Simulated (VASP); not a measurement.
Set up this calculation in VASP 6.6.1, as the native input.

| Property | Result |
| --- | --- |
| Task | relaxation of cell and atoms |
| Functional | r2SCAN |
| Potentials or basis | VASP PAW PBE potentials, release 64 (B, W_sv) |
| Cutoff | 600 eV |
| k mesh | 10 × 10 × 10 |
| Occupations | methfessel-paxton, width 0.1 eV |
| Spin | no spin polarisation |
| Further INCAR settings | ALGO = Normal; EDIFF = 1e-06; IBRION = 2; EDIFFG = -0.01; NSW = 90; ISIF = 3 |

The structure of BW2 lies in POSCAR:

```
BW2
1.0
   -2.7840000000      2.7840000000      2.3720000000
    2.7840000000     -2.7840000000      2.3720000000
    2.7840000000      2.7840000000     -2.3720000000
B W
2 4
Direct
    0.2500000000      0.2500000000      0.0000000000
    0.7500000000      0.7500000000      0.0000000000
    0.6692000000      0.1692000000      0.8384000000
    0.1692000000      0.3308000000      0.5000000000
    0.3308000000      0.8308000000      0.1616000000
    0.8308000000      0.6692000000      0.5000000000
```

The input as run:

INCAR

```
ALGO = Normal
EDIFF = 1E-6
EDIFFG = -0.01
ENCUT = 600
IBRION = 2
ISIF = 3
ISMEAR = 1
KPAR = 2
LASPH = True
LCHARG = False
LMIXTAU = True
LREAL = False
LWAVE = False
METAGGA = R2SCAN
NELM = 80
NSW = 90
PREC = Accurate
SIGMA = 0.1
```

KPOINTS

```
k-points
0
Gamma
  10 10 10
```

Potentials or basis: VASP PAW PBE potentials, release 64 (B, W_sv).

Command:

```bash
$ cat potpaw_PBE.64/B/POTCAR potpaw_PBE.64/W_sv/POTCAR > POTCAR
$ mpirun -np 2 vasp_std > vasp.out
```

Results of the run:

- Relaxed volume: 12.30 Å³/atom
- Relaxed cell: a = 4.601 Å, b = 4.601 Å, c = 4.601 Å, α = 105.56°, β = 105.56°, γ = 117.61°
- Space group after relaxing (to 0.05 Å): I4/mcm (No. 140)
- Energy gained by relaxing: 0.7 meV/atom
- Ionic steps: 5
- Pressure after relaxing: 0.0 GPa
- Largest force after relaxing: 0.009 eV/Å
- Band gap on the k mesh: none (metal or under the smearing width)

Caveat: the PAW data sets were made with another functional, which shifts forces and pressure a little.

Run time: 21 min on 2 MPI ranks on Intel(R) Xeon(R) 6975P-C (Granite Rapids) (shared host), peak memory 0.43 GiB a rank.
